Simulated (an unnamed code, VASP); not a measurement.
# BAs: VASP beside the unnamed code, part 2 of 2

Wanted: the spread between two codes on one cell, functional and k mesh.

VASP 6.6.1 and the unnamed code.

So far. Step 4 (Differences): The walks stopped with 0.00 GPa left in the unnamed code and -0.02 GPa in VASP; each walk ends within a tolerance, so the volume difference is uncertain by about these residues over the bulk modulus, most in soft cells.

## 5. VASP: relaxation of cell and atoms, r2SCAN

Level of this step: r2SCAN; plane waves and PAW (As, B) (VASP).

The relaxed volume is the usual yardstick between codes: its relative difference is about their pressure difference at one cell divided by the bulk modulus. The cell compared in this pair holds 27.80 Å³, against 26.67 Å³ for the pair before.

Contents of INCAR:

```
SYSTEM = BAs
PREC = Accurate
ENCUT = 500
EDIFF = 1E-07
NELM = 100
ISMEAR = 0
SIGMA = 0.03
LREAL = .FALSE.
ALGO = Normal
METAGGA = R2SCAN
LASPH = .TRUE.
NBANDS = 10
LORBIT = 11
LWAVE = .FALSE.
LCHARG = .FALSE.
KPAR = 4
IBRION = 2
NSW = 50
ISIF = 3
EDIFFG = -0.002
```

Contents of POSCAR:

```
BAs
1.0
    0.0000000000      2.4043183418      2.4043183418
    2.4043183418      0.0000000000      2.4043183418
    2.4043183418      2.4043183418      0.0000000000
As B
1 1
Direct
    0.7500000000      0.7500000000      0.7500000000
    0.0000000000      0.0000000000      0.0000000000
```

Contents of KPOINTS:

```
Automatic mesh
0
Gamma
8 8 8
0 0 0
```

PAW data sets: As and B (PBE family, release 64).

The run is started by

```console
> mpirun -np 4 vasp_std
```

Numbers of over 12 decimals in the logs are rounded to 6 here.

What it wrote:

```text
[banner, memory and clock lines left out]
running    4 mpi-ranks, on    1 nodes
[...]
|                                                                             |
|               ----> ADVICE to this user running VASP <----                  |
|                                                                             |
|     You enforced a specific xc type in the INCAR file but a different       |
|     [... a line on the potential file left out ...]
|     I HOPE YOU KNOW WHAT YOU ARE DOING!                                     |
|                                                                             |

 LDA part: xc-table for (None), standard interpolation
 POSCAR, INCAR and KPOINTS ok, starting setup
[...]
entering main loop
       N       E                     dE             d eps       ncg     rms          rms(c)
DAV:   1     0.184699178633E+01    0.18470E+01   -0.40172E+03   580   0.716E+02
DAV:   2    -0.231568281934E+02   -0.25004E+02   -0.23410E+02   864   0.107E+02
[...]
DAV:   6    -0.222524575213E+02   -0.16632E-05   -0.72611E-07   640   0.593E-03    0.144E-03
DAV:   7    -0.222524575049E+02    0.16345E-07   -0.17587E-08   356   0.107E-03
   2 F= -.22252458E+02 E0= -.22252458E+02  d E =-.104189E-02
 trial-energy change:   -0.001042  1 .order   -0.000941   -0.007894    0.006012
 step:   0.5783(harm=  0.5677)  dis= 0.00000  next Energy=   -22.253718 (dE=-0.230E-02)
[...]
N       E                     dE             d eps       ncg     rms          rms(c)
DAV:   1    -0.222540605273E+02   -0.16030E-02   -0.25362E-02   634   0.103E+00    0.173E-01
DAV:   2    -0.222538841588E+02    0.17637E-03   -0.88072E-04   612   0.197E-01    0.872E-02
DAV:   3    -0.222537344944E+02    0.14966E-03   -0.38826E-04   596   0.108E-01    0.391E-02
DAV:   4    -0.222537263033E+02    0.81911E-05   -0.14507E-05   662   0.242E-02    0.241E-02
DAV:   5    -0.222537233522E+02    0.29511E-05   -0.24409E-06   630   0.117E-02    0.116E-02
DAV:   6    -0.222537227310E+02    0.62117E-06   -0.13921E-07   578   0.264E-03    0.514E-04
DAV:   7    -0.222537227479E+02   -0.16916E-07   -0.39629E-09   314   0.497E-04
   3 F= -.22253723E+02 E0= -.22253723E+02  d E =-.230714E-02
[...]
reached required accuracy - stopping structural energy minimisation
```

Parts of OUTCAR (step 5):

```text
  Total        0.0019775      0.0019775      0.0019775      0.0000000     -0.0000000     -0.0000000
  in kB        0.1155690      0.1155690      0.1155690      0.0000000     -0.0000000     -0.0000000
  external PRESSURE =       0.1155690 kB  Pullay stress =       0.0000000 kB

 POSITION                                       TOTAL-FORCE (eV/Angst)
 -----------------------------------------------------------------------------------
      3.58986      3.58986      3.58986         0.000000      0.000000      0.000000
      0.00000      0.00000     -0.00000        -0.000000     -0.000000     -0.000000
 -----------------------------------------------------------------------------------
    total drift:                                0.000000      0.000000      0.000000

  FREE ENERGIE OF THE ION-ELECTRON SYSTEM (eV)
  ---------------------------------------------------
  free  energy   TOTEN  =       -22.2537227479 eV

  energy  without entropy=      -22.2537227479  energy(sigma->0) =      -22.25372275

[... 2 parts as in an earlier step ...]

[... 2 further parts left out ...]
[key lines of the parts left out:]
E-fermi :   6.1336
```

## 6. The unnamed code: relaxation of cell and atoms, r2SCAN

The same cell, functional, mesh and smearing now go to the unnamed code, which takes its cutoff from its data sets.

Contents of input.yaml:

```yaml
crystal:
  lattice:
    - [0.0, 2.4043183418, 2.4043183418]
    - [2.4043183418, 0.0, 2.4043183418]
    - [2.4043183418, 2.4043183418, 0.0]
  atoms:
    - { symbol: As, position: [0.75, 0.75, 0.75] }
    - { symbol: B, position: [0.0, 0.0, 0.0] }
hamiltonian:
  xc: r2scan
  pseudopotentials: { kind: paw }
kpoints:
  mp_grid: { grid: [8, 8, 8] }
scf:
  occupations: { method: gaussian, width: 0.03 }
relax:
  f_tol: 0.01
  max_steps: 60
  cell: { stress_tol: 0.05 }
output:
  forces: true
  stress: true
  write_density: true
  write_potential: true
  elf: true
  volumetric_format: npy
```

The run is started by

```console
> dft run input.yaml --threads 4 --pin off --max-ram 9216MiB --backend cpu --events-out ev --progress --plain --runs-dir out
```

What it wrote:

```text
[...]
Crystal: 2 atoms, lattice volume = 27.798 Å³
Basis set: ecut = 500 eV, 725 PW (Γ), exchange–correlation on 100×100×100 points (64 copies of the dense FFT grid, shifted against one another)
Bands: 13, of which v1, the nominal top of the filled ones, is band 9 counted from 1 (8 counted from 0)
Symmetry: 24 space group operations
[...]
k-point 28: bands = [... 5 lower, -0.5494, 2.3854, 5.2604, 5.5603, 16.6710, 17.4103, 18.1586, 18.3557]
--- Relaxed structure (3 steps of the walk, 3 accepted, 1 SCFs on fresh bases) ---
[...]
cell:  # Å, volume = 27.3680 Å³
    - [0, 2.391871, 2.391871]
    - [2.391871, 0, 2.391871]
    - [2.391871, 2.391871, 0]
  atoms:
    - { symbol: As, position: [0.75, 0.75, 0.75] }
    - { symbol: B, position: [0, 0, 0] }
[key lines of the parts left out:]
SCF converged after 4 iterations
Free energy (F): -5021.339592 eV
Fermi energy:    11.663280 eV
P = ⅓ Tr σ = 0.0103 GPa (0.103 kbar)
```

Wall time 3.9 s (4 threads of Arm Neoverse V1, shared host); peak memory 0.44 GiB.

## 7. Side by side

What differs besides the data sets and the points named for the pairs above, as far as they apply: VASP keeps PBE cores, the unnamed code makes them for the functional. Total energies have different zeros and are not compared.

Both answers:

```csv
quantity,unnamed code,VASP,difference
volume (Å³),27.37,27.42,-0.17 %
"edge a after relaxation, in the typed setting (Å)",3.383,3.385,-0.06 %
```

The walks stopped with 0.01 GPa left in the unnamed code and 0.01 GPa in VASP; each walk ends within a tolerance, so the volume difference is uncertain by about these residues over the bulk modulus, most in soft cells.

## 8. What came out

| Property | Result |
| --- | --- |
| difference in volume (relaxation of cell and atoms, LDA) | -0.65 % |
| difference in volume (relaxation of cell and atoms, r2SCAN) | -0.17 % |

**Reading.** The difference in volume is -0.65 % (relaxation of cell and atoms, LDA), within the 1.2 % picked in this series as the mark of a large difference, as far as the stopping tolerances let one tell. How closely two codes agree says nothing of how well the functional describes the real material.

[Lines on the potential files, build, host, timing and source positions are cut from VASP's logs without a mark.]

[Logs are printed without paths, hosts, clocks, repeated set-up lines and the standing remarks that a program may print on its own settings, such as how far it seeks lower states.]

[Hosts, paths, dates, database ids (printed as entryN), source tags and the programs' standing remarks are cut or masked in the printed files.]
